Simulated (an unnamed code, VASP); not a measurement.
# SnS2 (Berndtite-2T) in two plane-wave programs

Aim: how closely do two programs agree when they are given the same cell, functional and k mesh? The cell is taken from a series of VASP runs on this material, whose earlier steps may have relaxed, scaled or displaced it; both programs get it as it stands.

Method: plane waves, with VASP 6.6.1 beside it; zone-centre phonons at PBE with D3(BJ), in the unnamed code.

## 1. Starting point

It takes space group P-3m1 (No. 164, trigonal). The conventional cell has a = 3.666 Å, b = 3.666 Å, c = 5.807 Å, α = 90.00°, β = 90.00°, γ = 120.00°. Sn has 6 S at 2.58 Å nearest. Nearest to S lie 3 Sn at 2.58 Å. Farther neighbours and most contacts between anions are not listed.

Coordinates:

```cif
data_structure
_symmetry_space_group_name_H-M 'P 1'
_symmetry_Int_Tables_number 1
_cell_length_a 3.6657
_cell_length_b 3.6657
_cell_length_c 5.8071
_cell_angle_alpha 90.000
_cell_angle_beta 90.000
_cell_angle_gamma 120.000
_cell_volume 67.58
loop_
_atom_site_label
_atom_site_type_symbol
_atom_site_fract_x
_atom_site_fract_y
_atom_site_fract_z
_atom_site_occupancy
Sn1 Sn 0.00000 0.00000 0.00000 1
S2 S 0.33333 0.66667 0.25472 1
S3 S 0.66667 0.33333 0.74528 1
```

## 2. VASP: zone-centre phonons, PBE with D3(BJ)

Second derivatives magnify differences that forces hide, and they need a tight electronic threshold.

Lines of VASP's logs that name or quote its potential files are left out.

File INCAR:

```
SYSTEM = SnS2
PREC = Accurate
ENCUT = 400
EDIFF = 1E-08
NELM = 100
ISMEAR = 0
SIGMA = 0.05
LREAL = .FALSE.
ALGO = Normal
GGA = PE
IVDW = 12
NBANDS = 19
LORBIT = 11
LWAVE = .FALSE.
LCHARG = .FALSE.
KPAR = 2
IBRION = 6
NFREE = 2
POTIM = 0.015
ISIF = 2
NSW = 1
```

File POSCAR:

```
SnS2
1.0
    3.6656858516      0.0000000000      0.0000000000
   -1.8328429258      3.1745770698      0.0000000000
    0.0000000000      0.0000000000      5.8070659401
Sn S
1 2
Direct
    0.0000000000      0.0000000000      0.0000000000
    0.3333333333      0.6666666667      0.2547193894
    0.6666666667      0.3333333333      0.7452806106
```

File KPOINTS:

```
Automatic mesh
0
Gamma
14 14 8
0 0 0
```

Potentials, in the order of the species: Sn_d and S (PBE family, release 64).

On the command line:

```console
> mpirun -np 2 vasp_std
```

Numbers of over 12 decimals in the logs are rounded to 6 here.

The log of the run:

```text
[banner, memory and clock lines left out]
running    2 mpi-ranks, on    1 nodes
 distrk:  each k-point on    1 cores,    2 groups
 distr:  one band on    1 cores,    1 groups

 POSCAR found type information on POSCAR SnS
 POSCAR found :  2 types and       3 ions
 LDA part: xc-table for (Slater+PW92), standard interpolation
 POSCAR, INCAR and KPOINTS ok, starting setup
 FFT: planning ... GRIDC
 FFT: planning ... GRID_SOFT
 FFT: planning ... GRID
 WAVECAR not read
 entering main loop
       N       E                     dE             d eps       ncg     rms          rms(c)
DAV:   1     0.188367114909E+03    0.18837E+03   -0.10875E+04  6510   0.138E+03
DAV:   2     0.709057386577E+01   -0.18128E+03   -0.17524E+03  6971   0.357E+02
DAV:   3    -0.129731978341E+02   -0.20064E+02   -0.19694E+02  7889   0.111E+02
DAV:   4    -0.136335216614E+02   -0.66032E+00   -0.65906E+00  7897   0.214E+01
DAV:   5    -0.136517599487E+02   -0.18238E-01   -0.18236E-01  9124   0.353E+00    0.865E+00
DAV:   6    -0.131729267497E+02    0.47883E+00   -0.10217E+00  9716   0.111E+01    0.623E+00
DAV:   7    -0.131486454103E+02    0.24281E-01   -0.28814E-01  7659   0.341E+00    0.205E+00
DAV:   8    -0.131480592188E+02    0.58619E-03   -0.26162E-02  8561   0.160E+00    0.632E-01
DAV:   9    -0.131484423418E+02   -0.38312E-03   -0.27709E-03  7420   0.400E-01    0.159E-01
DAV:  10    -0.131484436499E+02   -0.13080E-05   -0.35999E-04  8225   0.130E-01    0.665E-02
DAV:  11    -0.131484973369E+02   -0.53687E-04   -0.76783E-05  6956   0.544E-02    0.207E-02
DAV:  12    -0.131484976636E+02   -0.32672E-06   -0.33635E-06  8554   0.130E-02    0.157E-02
DAV:  13    -0.131484994637E+02   -0.18001E-05   -0.35501E-06  6963   0.135E-02    0.624E-03
DAV:  14    -0.131484994687E+02   -0.49918E-08   -0.85800E-08  8197   0.203E-03
   1 F= -.14134904E+02 E0= -.14134904E+02  d E =-.644264E-14
[... from here on, the cycles between the ionic steps are left out ...]
   2 F= -.14134209E+02 E0= -.14134209E+02  d E =-.621441E-14
   3 F= -.14134209E+02 E0= -.14134209E+02  d E =-.619664E-14
   4 F= -.14132979E+02 E0= -.14132979E+02  d E =-.764999E-14
   5 F= -.14132979E+02 E0= -.14132979E+02  d E =-.764553E-14
   6 F= -.14134452E+02 E0= -.14134452E+02  d E =-.101439E-14
   7 F= -.14134452E+02 E0= -.14134452E+02  d E =-.101439E-14
   8 F= -.14133769E+02 E0= -.14133769E+02  d E =-.379110E-12
 Finite differences progress:
  Degree of freedom:   4/  4
  Displacement:        1/  2
  Total:               7/  8
 bond charge predicted
       N       E                     dE             d eps       ncg     rms          rms(c)
DAV:   1    -0.131444888623E+02    0.26899E-02   -0.92584E-01  6384   0.401E+00    0.618E-01
DAV:   2    -0.131476732161E+02   -0.31844E-02   -0.41403E-02  7470   0.121E+00    0.118E-01
DAV:   3    -0.131476668263E+02    0.63898E-05   -0.16120E-03  8110   0.257E-01    0.894E-02
DAV:   4    -0.131476204357E+02    0.46391E-04   -0.12833E-04  7610   0.634E-02    0.561E-02
DAV:   5    -0.131476102517E+02    0.10184E-04   -0.36303E-05  7989   0.358E-02    0.161E-02
DAV:   6    -0.131476107171E+02   -0.46535E-06   -0.12424E-05  8473   0.206E-02    0.173E-02
DAV:   7    -0.131476105454E+02    0.17165E-06   -0.52889E-06  6875   0.130E-02    0.424E-03
DAV:   8    -0.131476106399E+02   -0.94473E-07   -0.53145E-07  7372   0.463E-03    0.351E-03
DAV:   9    -0.131476106761E+02   -0.36181E-07   -0.53586E-08  7701   0.158E-03    0.121E-03
DAV:  10    -0.131476106697E+02    0.63314E-08   -0.25476E-08  5709   0.929E-04
   9 F= -.14133828E+02 E0= -.14133828E+02  d E =-.618977E-15
 Finite differences progress:
  Degree of freedom:   4/  4
  Displacement:        2/  2
  Total:               8/  8
```

Parts of OUTCAR (step 2):

```text
ion  position               nearest neighbor table
   1  0.000  0.000  0.000-   2 2.58   3 2.58   3 2.58   2 2.58   3 2.58   2 2.58
   2  0.333  0.667  0.255-   1 2.58   1 2.58   1 2.58
   3  0.667  0.333  0.745-   1 2.58   1 2.58   1 2.58

  LATTYP: Found a hexagonal cell.
 ALAT       =     3.6656858516
 C/A-ratio  =     1.5841690137

 Subroutine GETGRP returns: Found 12 space group operations
 (whereof 12 operations were pure point group operations)

The static configuration has the point symmetry D_3d.

 Found    168 irreducible k-points:

   k-points           NKPTS =    168   k-points in BZ     NKDIM =    168   number of bands    NBANDS=     19

   dimension x,y,z NGX =    24 NGY =   24 NGZ =   40
   dimension x,y,z NGXF=    48 NGYF=   48 NGZF=   80

   ENCUT  =  400.0 eV  29.40 Ry    5.42 a.u.   5.98  5.98  9.47*2*pi/ulx,y,z

   NELECT =      26.0000    total number of electrons

 k-points in reciprocal lattice and weights: Automatic mesh
   0.00000000  0.00000000  0.00000000       0.001
   0.07142857  0.00000000  0.00000000       0.004
   0.14285714  0.00000000  0.00000000       0.004
   0.21428571 -0.00000000  0.00000000       0.004
   0.28571429  0.00000000  0.00000000       0.004
   0.35714286  0.00000000  0.00000000       0.004
   0.42857143 -0.00000000  0.00000000       0.004
   0.50000000 -0.00000000  0.00000000       0.002
   0.07142857  0.07142857  0.00000000       0.004
[...]
0.28571429  0.28571429  0.50000000       0.004
   0.35714286  0.28571429  0.50000000       0.004

 Edisp (eV)   -0.98659

 average (electrostatic) potential at core
       1-101.7522       2 -85.7308       3 -85.6888

 E-fermi :   5.1185

 k-point     1 :       0.0000    0.0000    0.0000
  band No.  band energies     occupation
    ...
      9       4.1047      2.00000
     10       4.1047      2.00000
     11       4.3599      2.00000
     12       4.3599      2.00000
     13       4.8558      2.00000
     14       6.6082      0.00000
     15       8.3694      0.00000
     16      10.1702      0.00000
     17      10.1702      0.00000
     18      13.8321      0.00000
    ...

 k-point     2 :       0.0714    0.0000    0.0000
  band No.  band energies     occupation
    ...
      9       3.5340      2.00000
     10       3.8607      2.00000
     11       4.1728      2.00000
     12       4.4992      2.00000
     13       4.8612      2.00000
     14       6.9736      0.00000
     15       8.6765      0.00000
     16      10.0031      0.00000
     17      10.2763      0.00000
     18      13.7610      0.00000
    ...

 k-point     3 :       0.1429    0.0000    0.0000
  band No.  band energies     occupation
    ...
      9       2.5658      2.00000
     10       3.4707      2.00000
     11       3.5902      2.00000
     12       4.6077      2.00000
     13       4.8250      2.00000
     14       7.5032      0.00000
     15       9.1357      0.00000
     16      10.0096      0.00000
     17      10.5332      0.00000
     18      12.9110      0.00000
    ...

 Edisp (eV)   -0.98622

  Total       0.11352     0.11352     0.19499     0.00000     0.00000     0.00000
  in kB       2.69134     2.69134     4.62312     0.00000     0.00000     0.00000
  external pressure =        3.34 kB  Pullay stress =        0.00 kB

  energy-cutoff  :      400.00
  volume of cell :       67.58
      direct lattice vectors                 reciprocal lattice vectors
     3.665685852  0.000000000  0.000000000     0.272800245  0.157501295  0.000000000
    -1.832842926  3.174577070  0.000000000     0.000000000  0.315002590  0.000000000
     0.000000000  0.000000000  5.807065940     0.000000000  0.000000000  0.172204003

 POSITION                                       TOTAL-FORCE (eV/Angst)
 -----------------------------------------------------------------------------------
      0.00000      0.00000      0.00000         0.000000      0.000000     -0.129556
     -0.00000      2.11638      1.46417        -0.000000      0.000000      0.147106
      1.83284      1.05819      4.32789         0.000000     -0.000000     -0.017550
 -----------------------------------------------------------------------------------
    total drift:                                0.000000      0.000000     -0.000038

  FREE ENERGIE OF THE ION-ELECTRON SYSTEM (eV)
  ---------------------------------------------------
  free  energy   TOTEN  =       -14.1338280944 eV

  energy  without entropy=      -14.1338280944  energy(sigma->0) =      -14.13382809

 Eigenvectors and eigenvalues of the dynamical matrix
 ----------------------------------------------------

   1 f  =   10.034115 THz    63.046206 2PiTHz  334.702061 cm-1    41.497748 meV
             X         Y         Z           dx          dy          dz
      0.000000  0.000000  0.000000     0.000000   -0.000000   -0.592712
     -0.000000  2.116385  1.479172     0.000000   -0.000000    0.569514
      1.832843  1.058192  4.327894    -0.000000    0.000000    0.569514

   2 f  =    9.232513 THz    58.009590 2PiTHz  307.963486 cm-1    38.182589 meV
             X         Y         Z           dx          dy          dz
      0.000000  0.000000  0.000000     0.000000   -0.000000    0.000000
     -0.000000  2.116385  1.479172     0.000000   -0.000000    0.707107
      1.832843  1.058192  4.327894    -0.000000    0.000000   -0.707107

   3 f  =    6.201216 THz    38.963391 2PiTHz  206.850308 cm-1    25.646158 meV
             X         Y         Z           dx          dy          dz
      0.000000  0.000000  0.000000    -0.000000    0.000000   -0.000000
     -0.000000  2.116385  1.479172     0.000003    0.707107   -0.000000
      1.832843  1.058192  4.327894    -0.000003   -0.707107   -0.000000

   4 f  =    6.201216 THz    38.963391 2PiTHz  206.850308 cm-1    25.646158 meV
             X         Y         Z           dx          dy          dz
      0.000000  0.000000  0.000000    -0.000000    0.000000   -0.000000
     -0.000000  2.116385  1.479172    -0.707107    0.000003    0.000000
      1.832843  1.058192  4.327894     0.707107   -0.000003   -0.000000

   5 f  =    6.040132 THz    37.951272 2PiTHz  201.477132 cm-1    24.979969 meV
             X         Y         Z           dx          dy          dz
      0.000000  0.000000  0.000000     0.000004    0.593772   -0.000000
     -0.000000  2.116385  1.479172    -0.000004   -0.568962   -0.000000
      1.832843  1.058192  4.327894    -0.000004   -0.568962   -0.000000

   6 f  =    6.040132 THz    37.951272 2PiTHz  201.477132 cm-1    24.979969 meV
             X         Y         Z           dx          dy          dz
      0.000000  0.000000  0.000000    -0.593772    0.000004   -0.000000
     -0.000000  2.116385  1.479172     0.568962   -0.000004    0.000000
      1.832843  1.058192  4.327894     0.568962   -0.000004   -0.000000

   7 f/i=    0.005849 THz     0.036750 2PiTHz    0.195097 cm-1     0.024189 meV
             X         Y         Z           dx          dy          dz
      0.000000  0.000000  0.000000    -0.000000    0.000000    0.805415
     -0.000000  2.116385  1.479172    -0.000000    0.000000    0.419111
      1.832843  1.058192  4.327894    -0.000000    0.000000    0.419111

   8 f/i=    0.011478 THz     0.072115 2PiTHz    0.382849 cm-1     0.047467 meV
             X         Y         Z           dx          dy          dz
      0.000000  0.000000  0.000000    -0.773984   -0.219960   -0.000000
     -0.000000  2.116385  1.479172    -0.403868   -0.114776   -0.000000
      1.832843  1.058192  4.327894    -0.403868   -0.114776   -0.000000

   9 f/i=    0.011478 THz     0.072115 2PiTHz    0.382849 cm-1     0.047467 meV
             X         Y         Z           dx          dy          dz
      0.000000  0.000000  0.000000     0.219960   -0.773984    0.000000
     -0.000000  2.116385  1.479172     0.114776   -0.403868    0.000000
      1.832843  1.058192  4.327894     0.114776   -0.403868    0.000000

 ELASTIC MODULI CONTR FROM IONIC RELAXATION (kBar)
 Direction    XX          YY          ZZ          XY          YZ          ZX
 --------------------------------------------------------------------------------
 XX        -173.2971   -167.0427   -393.5127     -0.0000     32.5669      0.0000
 YY        -167.0427   -173.2971   -393.5127     -0.0000    -32.5669      0.0000
 ZZ        -393.5127   -393.5127   -909.9862     -0.0000     -0.0000      0.0000
 XY          -0.0000     -0.0000     -0.0000     -3.1272     -0.0000     32.5669
 YZ          32.5669    -32.5669     -0.0000     -0.0000   -339.1510      0.0000
 ZX           0.0000      0.0000      0.0000     32.5669      0.0000   -339.1511
 --------------------------------------------------------------------------------

 total charge
# of ion       s       p       d       tot
------------------------------------------
    1        1.022   1.036  10.141  12.199
    2        1.367   2.335   0.000   3.702
    3        1.367   2.335   0.000   3.702
--------------------------------------------------
tot          3.755   5.706  10.141  19.602

[... 3 further parts left out ...]
```

CONTCAR:

```
SnS2
   1.00000000000000
     3.6656858516000002    0.0000000000000000    0.0000000000000000
    -1.8328429258000001    3.1745770698000002    0.0000000000000000
     0.0000000000000000    0.0000000000000000    5.8070659401000002
  Sn              S
     1     2
Direct
     0.0000000000000000    0.0000000000000000    0.0000000000000000
     0.3333333332999970    0.6666666667000030    0.2521363293564746
     0.6666666667000030    0.3333333332999970    0.7452806105999983
```

(Part 1 of 2 ends here.)

[Lines on the potential files, build, host, timing and source positions are cut from VASP's logs without a mark.]

[Logs are printed without paths, hosts, clocks, repeated set-up lines and the standing remarks that a program may print on its own settings, such as how far it seeks lower states.]

[Hosts, paths, dates, database ids (printed as entryN), source tags and the programs' standing remarks are cut or masked in the printed files.]
